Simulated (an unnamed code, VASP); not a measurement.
# SrHfO3 in two plane-wave programs

Wanted: the spread between two codes on one cell, functional and k mesh. The cell is taken from a series of runs on this material, whose earlier steps may have relaxed, scaled, displaced or heated it; both programs get it as it stands.

Main program and level: unnamed code; plane waves, with VASP 6.6.1 beside it; PBEsol.

### Step 1. Starting point

The structure is tetragonal, space group I4/mcm (No. 140). Conventional cell: a = 5.715 Å, b = 5.715 Å, c = 8.272 Å, α = 90.00°, β = 90.00°, γ = 90.00°. Nearest to Sr lie 12 O at 2.59 to 3.23 Å. Nearest to Hf lie 6 O at 2.07 Å. Nearest to O lie 2 Hf at 2.07 Å and 4 Sr at 2.59 to 3.23 Å. Nearest to O lie 2 Hf at 2.07 Å and 4 Sr at 2.86 Å. Farther neighbours and most contacts between anions are not listed.

### Step 2. VASP: relaxation of cell and atoms, PBEsol

The relaxed volume is the usual yardstick between codes: in a stiff, nearly cubic crystal its relative difference is about their pressure difference at one cell divided by the bulk modulus.

Lines of VASP's logs that name or quote its potential files are left out.

Contents of INCAR:

```
SYSTEM = SrHfO3
PREC = Accurate
ENCUT = 600
EDIFF = 1E-07
NELM = 120
ISMEAR = 0
SIGMA = 0.01
LREAL = .FALSE.
ALGO = Normal
GGA = PS
NBANDS = 48
LASPH = .TRUE.
LORBIT = 11
LWAVE = .FALSE.
LCHARG = .FALSE.
ISIF = 3
IBRION = 2
NSW = 80
EDIFFG = -0.005
GGA_COMPAT = .FALSE.
NELMIN = 4
EFERMI = MIDGAP
KPAR = 2
```

Contents of POSCAR:

```
SrHfO3
1.0
   -2.8573970000      2.8573970000      4.1361400000
    2.8573970000     -2.8573970000      4.1361400000
    2.8573970000      2.8573970000     -4.1361400000
Sr Hf O
2 2 6
Direct
    0.2500000000      0.7500000000      0.5000000000
    0.7500000000      0.2500000000      0.5000000000
    0.5000000000      0.5000000000      0.0000000000
    0.0000000000      0.0000000000      0.0000000000
    0.6925094763      0.1925094763      0.8850189526
    0.1925094763      0.3074905237      0.5000000000
    0.8074905237      0.6925094763      0.5000000000
    0.3074905237      0.8074905237      0.1149810474
    0.7500000000      0.7500000000      0.0000000000
    0.2500000000      0.2500000000      0.0000000000
```

Contents of KPOINTS:

```
Automatic mesh
0
Gamma
6 6 6
0 0 0
```

The projector-augmented-wave data sets are Sr_sv, Hf_pv and O (PBE family, release 64).

Run with:

```sh
$ mpirun -np 2 vasp_std
```

Numbers of over 12 decimals in the logs are rounded to 6 here.

The program printed:

```text
[banner, memory and clock lines left out]
running    2 mpi-ranks, on    1 nodes
 distrk:  each k-point on    1 cores,    2 groups
 distr:  one band on    1 cores,    1 groups

 POSCAR found type information on POSCAR SrHfO
 POSCAR found :  3 types and      10 ions
|                                                                             |
|               ----> ADVICE to this user running VASP <----                  |
|                                                                             |
|     You enforced a specific xc type in the INCAR file but a different       |
|     [... a line on the potential file left out ...]
|     I HOPE YOU KNOW WHAT YOU ARE DOING!                                     |
|                                                                             |

 LDA part: xc-table for (Slater+PW92), standard interpolation
 POSCAR, INCAR and KPOINTS ok, starting setup
 FFT: planning ... GRIDC
 FFT: planning ... GRID_SOFT
 FFT: planning ... GRID
 WAVECAR not read
 entering main loop
       N       E                     dE             d eps       ncg     rms          rms(c)
DAV:   1     0.530244468475E+03    0.53024E+03   -0.45341E+04  2880   0.174E+03
DAV:   2    -0.669203446900E+02   -0.59716E+03   -0.57973E+03  3728   0.404E+02
DAV:   3    -0.101768276054E+03   -0.34848E+02   -0.34689E+02  3688   0.896E+01
DAV:   4    -0.103054006497E+03   -0.12857E+01   -0.12838E+01  4712   0.133E+01
DAV:   5    -0.103073055950E+03   -0.19049E-01   -0.19047E-01  3632   0.137E+00    0.909E+01
DAV:   6    -0.908893935488E+02    0.12184E+02   -0.65129E+01  3232   0.333E+01    0.774E+01
DAV:   7    -0.906463497704E+02    0.24304E+00   -0.45133E+00  3864   0.102E+01    0.446E+01
DAV:   8    -0.906060994131E+02    0.40250E-01   -0.45223E-01  3992   0.404E+00    0.749E+00
DAV:   9    -0.905796708384E+02    0.26429E-01   -0.17041E-01  3328   0.195E+00    0.335E+00
DAV:  10    -0.905783342109E+02    0.13366E-02   -0.18932E-02  4048   0.668E-01    0.149E-01
DAV:  11    -0.905783885910E+02   -0.54380E-04   -0.11425E-03  3720   0.159E-01    0.133E-01
DAV:  12    -0.905784222531E+02   -0.33662E-04   -0.36299E-04  4136   0.975E-02    0.157E-01
DAV:  13    -0.905784162320E+02    0.60211E-05   -0.67303E-05  3792   0.399E-02    0.699E-02
DAV:  14    -0.905784163331E+02   -0.10104E-06   -0.13333E-05  3912   0.196E-02    0.487E-02
DAV:  15    -0.905784152496E+02    0.10835E-05   -0.25685E-06  3536   0.878E-03    0.254E-02
DAV:  16    -0.905784150626E+02    0.18693E-06   -0.37047E-07  3576   0.334E-03    0.180E-03
DAV:  17    -0.905784150931E+02   -0.30515E-07   -0.58387E-08  2128   0.128E-03
   1 F= -.90578415E+02 E0= -.90578415E+02  d E =-.905784E+02
[...]
2 F= -.90577332E+02 E0= -.90577332E+02  d E =0.108297E-02
[...]
3 F= -.90583772E+02 E0= -.90583772E+02  d E =-.535701E-02
[...]
4 F= -.90584344E+02 E0= -.90584344E+02  d E =-.572395E-03
[...]
5 F= -.90584864E+02 E0= -.90584864E+02  d E =-.109229E-02
[...]
6 F= -.90585247E+02 E0= -.90585247E+02  d E =-.382596E-03
 ZBRENT: can't locate minimum, use default step
 trial-energy change:   -0.000383  1 .order   -0.000382   -0.000432   -0.000332
 step:   1.7161(harm=  1.8658)  dis= 0.00578  next Energy=   -90.585803 (dE=-0.939E-03)
 bond charge predicted
       N       E                     dE             d eps       ncg     rms          rms(c)
DAV:   1    -0.905859958453E+02   -0.74886E-03   -0.92312E-01  2880   0.456E+00    0.509E-01
DAV:   2    -0.905863490033E+02   -0.35316E-03   -0.16919E-02  3352   0.622E-01    0.288E-01
DAV:   3    -0.905859422660E+02    0.40674E-03   -0.95716E-04  3808   0.161E-01    0.154E-01
DAV:   4    -0.905858139526E+02    0.12831E-03   -0.31734E-04  3936   0.990E-02    0.400E-02
DAV:   5    -0.905858056654E+02    0.82873E-05   -0.45402E-05  3792   0.387E-02    0.280E-02
DAV:   6    -0.905858053398E+02    0.32560E-06   -0.18633E-05  3608   0.235E-02    0.102E-02
DAV:   7    -0.905858039171E+02    0.14227E-05   -0.59964E-06  3616   0.135E-02    0.412E-03
DAV:   8    -0.905858039539E+02   -0.36876E-07   -0.57883E-07  3040   0.334E-03
   7 F= -.90585804E+02 E0= -.90585804E+02  d E =-.939561E-03
 curvature:  -2.15 expect dE=-0.723E-05 dE for cont linesearch -0.599E-05
 trial: gam=-0.03760 g(F)=  0.212E-05 g(S)=  0.124E-05 ort = 0.808E-04 (trialstep = 0.686E+00)
 search vector abs. value=  0.602E-06
 reached required accuracy - stopping structural energy minimisation
```

Parts of OUTCAR (step 2):

```text
ion  position               nearest neighbor table
   1  0.250  0.750  0.500-   8 2.59   7 2.59   6 2.59   5 2.59   9 2.86  10 2.86  10 2.86   9 2.86
                             7 3.23   6 3.23   5 3.23   8 3.23   4 3.53   3 3.53   3 3.53   4 3.53
   2  0.750  0.250  0.500-   5 2.59   6 2.59   7 2.59   8 2.59   9 2.86  10 2.86   9 2.86  10 2.86
                             6 3.23   7 3.23   8 3.23   5 3.23   3 3.53   4 3.53   4 3.53   3 3.53
   3  0.500  0.500  0.000-   9 2.07  10 2.07   7 2.07   6 2.07   8 2.07   5 2.07   1 3.53   2 3.53
                             1 3.53   2 3.53   2 3.53   2 3.53   1 3.53   1 3.53
   4  0.000  0.000  0.000-   9 2.07  10 2.07   6 2.07   7 2.07   8 2.07   5 2.07   2 3.53   1 3.53
                             2 3.53   1 3.53   2 3.53   2 3.53   1 3.53   1 3.53
   5  0.693  0.193  0.885-   3 2.07   4 2.07   2 2.59   1 2.59   1 3.23   2 3.23
   6  0.193  0.307  0.500-   3 2.07   4 2.07   1 2.59   2 2.59   2 3.23   1 3.23
   7  0.807  0.693  0.500-   4 2.07   3 2.07   1 2.59   2 2.59   2 3.23   1 3.23
   8  0.307  0.807  0.115-   3 2.07   4 2.07   1 2.59   2 2.59   2 3.23   1 3.23
   9  0.750  0.750  0.000-   3 2.07   4 2.07   1 2.86   2 2.86   2 2.86   1 2.86
  10  0.250  0.250  0.000-   3 2.07   4 2.07   1 2.86   2 2.86   1 2.86   2 2.86

  LATTYP: Found a body centered tetragonal cell.
 ALAT       =     5.7147940000
 C/A-ratio  =     1.4475202431

 Subroutine GETGRP returns: Found 16 space group operations
 (whereof  8 operations were pure point group operations)

The static configuration has the point symmetry C_4h.
 The point group associated with its full space group is D_4h.

 Found     30 irreducible k-points:

   k-points           NKPTS =     30   k-points in BZ     NKDIM =     30   number of bands    NBANDS=     48

   dimension x,y,z NGX =    48 NGY =   48 NGZ =   48
   dimension x,y,z NGXF=    96 NGYF=   96 NGZF=   96

   ENCUT  =  600.0 eV  44.10 Ry    6.64 a.u.  11.55 11.55 11.55*2*pi/ulx,y,z

   NELECT =      76.0000    total number of electrons

 k-points in reciprocal lattice and weights: Automatic mesh
   0.00000000  0.00000000  0.00000000       0.005
   0.16666667  0.00000000  0.00000000       0.037
   0.33333333  0.00000000  0.00000000       0.037
   0.50000000 -0.00000000  0.00000000       0.019
   0.16666667  0.16666667 -0.00000000       0.037
   0.33333333  0.16666667  0.00000000       0.074
   0.50000000  0.16666667  0.00000000       0.074
  -0.33333333  0.16666667 -0.00000000       0.074
  -0.16666667  0.16666667  0.00000000       0.019
[...]
-0.33333333 -0.33333333  0.33333333       0.009
   0.50000000  0.50000000  0.50000000       0.005

 average (electrostatic) potential at core
       1 -35.9021       2 -35.9021       3 -37.4298       4 -37.4298       5 -70.6436
       6 -70.6436       7 -70.6436       8 -70.6436       9 -70.8112      10 -70.8112

 E-fermi :   4.2163

 k-point     1 :       0.0000    0.0000    0.0000
  band No.  band energies     occupation
    ...
     34       2.0347      2.00000
     35       2.1017      2.00000
     36       2.1017      2.00000
     37       2.1044      2.00000
     38       2.1044      2.00000
     39       6.2560      0.00000
     40       6.2560      0.00000
     41       6.6353      0.00000
     42       7.2335      0.00000
     43       7.4654      0.00000
    ...

 k-point     2 :       0.1667    0.0000    0.0000
  band No.  band energies     occupation
    ...
     34       1.7428      2.00000
     35       1.9308      2.00000
     36       1.9678      2.00000
     37       2.0175      2.00000
     38       2.0841      2.00000
     39       6.5406      0.00000
     40       6.5408      0.00000
     41       6.9259      0.00000
     42       7.6696      0.00000
     43       7.7299      0.00000
    ...

 k-point     3 :       0.3333    0.0000    0.0000
  band No.  band energies     occupation
    ...
     34       1.4896      2.00000
     35       1.6830      2.00000
     36       1.8745      2.00000
     37       1.8750      2.00000
     38       1.9942      2.00000
     39       7.1895      0.00000
     40       7.2917      0.00000
     41       7.5597      0.00000
     42       8.3762      0.00000
     43       8.5612      0.00000
    ...

  Total        0.0009864      0.0009864     -0.0159809      0.0000000     -0.0000000      0.0000000
  in kB        0.0117736      0.0117736     -0.1907536      0.0000000     -0.0000000      0.0000000
  external PRESSURE =      -0.0557355 kB  Pullay stress =       0.0000000 kB

  energy-cutoff  :      600.00
  volume of cell :      134.23
      direct lattice vectors                 reciprocal lattice vectors
    -2.852372379  2.852372379  4.124452347     0.000000000  0.175292680  0.121228216
     2.852372379 -2.852372379  4.124452347     0.175292680  0.000000000  0.121228216
     2.852372379  2.852372379 -4.124452347     0.175292680  0.175292680  0.000000000

 POSITION                                       TOTAL-FORCE (eV/Angst)
 -----------------------------------------------------------------------------------
      2.85237     -0.00000      2.06223        -0.000000      0.000000      0.000000
     -0.00000      2.85237      2.06223        -0.000000      0.000000      0.000000
      0.00000      0.00000      4.12445        -0.000000     -0.000000      0.000000
      0.00000      0.00000      0.00000        -0.000000     -0.000000      0.000000
      1.11151      3.96389      0.00000         0.002342      0.002342      0.000000
      1.74086      1.11151      0.00000        -0.002342      0.002342      0.000000
      1.11151      1.74086      4.12445         0.002342     -0.002342      0.000000
      1.74086     -1.11151      4.12445        -0.002342     -0.002342     -0.000000
      0.00000      0.00000      6.18668         0.000000      0.000000      0.000000
      0.00000      0.00000      2.06223         0.000000     -0.000000      0.000000
 -----------------------------------------------------------------------------------
    total drift:                                0.000000      0.000000      0.000000

  FREE ENERGIE OF THE ION-ELECTRON SYSTEM (eV)
  ---------------------------------------------------
  free  energy   TOTEN  =       -90.5858039539 eV

  energy  without entropy=      -90.5858039539  energy(sigma->0) =      -90.58580395

 reached required accuracy - stopping structural energy minimisation

 total charge
# of ion       s       p       d       tot
------------------------------------------
    1        1.999   5.758   0.210   7.968
    2        1.999   5.758   0.210   7.968
    3        0.351   6.775   1.579   8.705
    4        0.351   6.775   1.579   8.705
    5        1.551   3.500   0.000   5.051
    6        1.551   3.500   0.000   5.051
    7        1.551   3.500   0.000   5.051
    8        1.551   3.500   0.000   5.051
    9        1.550   3.491   0.000   5.040
   10        1.550   3.491   0.000   5.040
--------------------------------------------------
tot         14.003  46.048   3.578  63.629

[... 3 further parts left out ...]
```

CONTCAR:

```
SrHfO3
   1.00000000000000
    -2.8523723790281204    2.8523723790281204    4.1244523469256036
     2.8523723790281204   -2.8523723790281204    4.1244523469256036
     2.8523723790281204    2.8523723790281204   -4.1244523469256036
  Sr              Hf              O
     2     2     6
Direct
     0.2500000000000000    0.7500000000000000    0.5000000000000000
     0.7500000000000000    0.2500000000000000    0.5000000000000000
     0.5000000000000000    0.5000000000000000    0.0000000000000000
     0.0000000000000000    0.0000000000000000    0.0000000000000000
     0.6948401926349214    0.1948401926349213    0.8896803852698355
     0.1948401926349213    0.3051598073650787    0.5000000000000000
     0.8051598073650786    0.6948401926349214    0.5000000000000000
     0.3051598073650787    0.8051598073650786    0.1103196147301645
     0.7500000000000000    0.7500000000000000    0.0000000000000000
     0.2500000000000000    0.2500000000000000    0.0000000000000000
```

(Continued in part 2 of 2.)

[Lines on the potential files, build, host, timing and source positions are cut from VASP's logs without a mark.]

[Logs are printed without paths, hosts, clocks, repeated set-up lines and the standing remarks that a program may print on its own settings, such as how far it seeks lower states.]

[Hosts, paths, dates, database ids (printed as entryN), source tags and the programs' standing remarks are cut or masked in the printed files.]

[VASP runs that did not converge can be left out without a line of their own.]
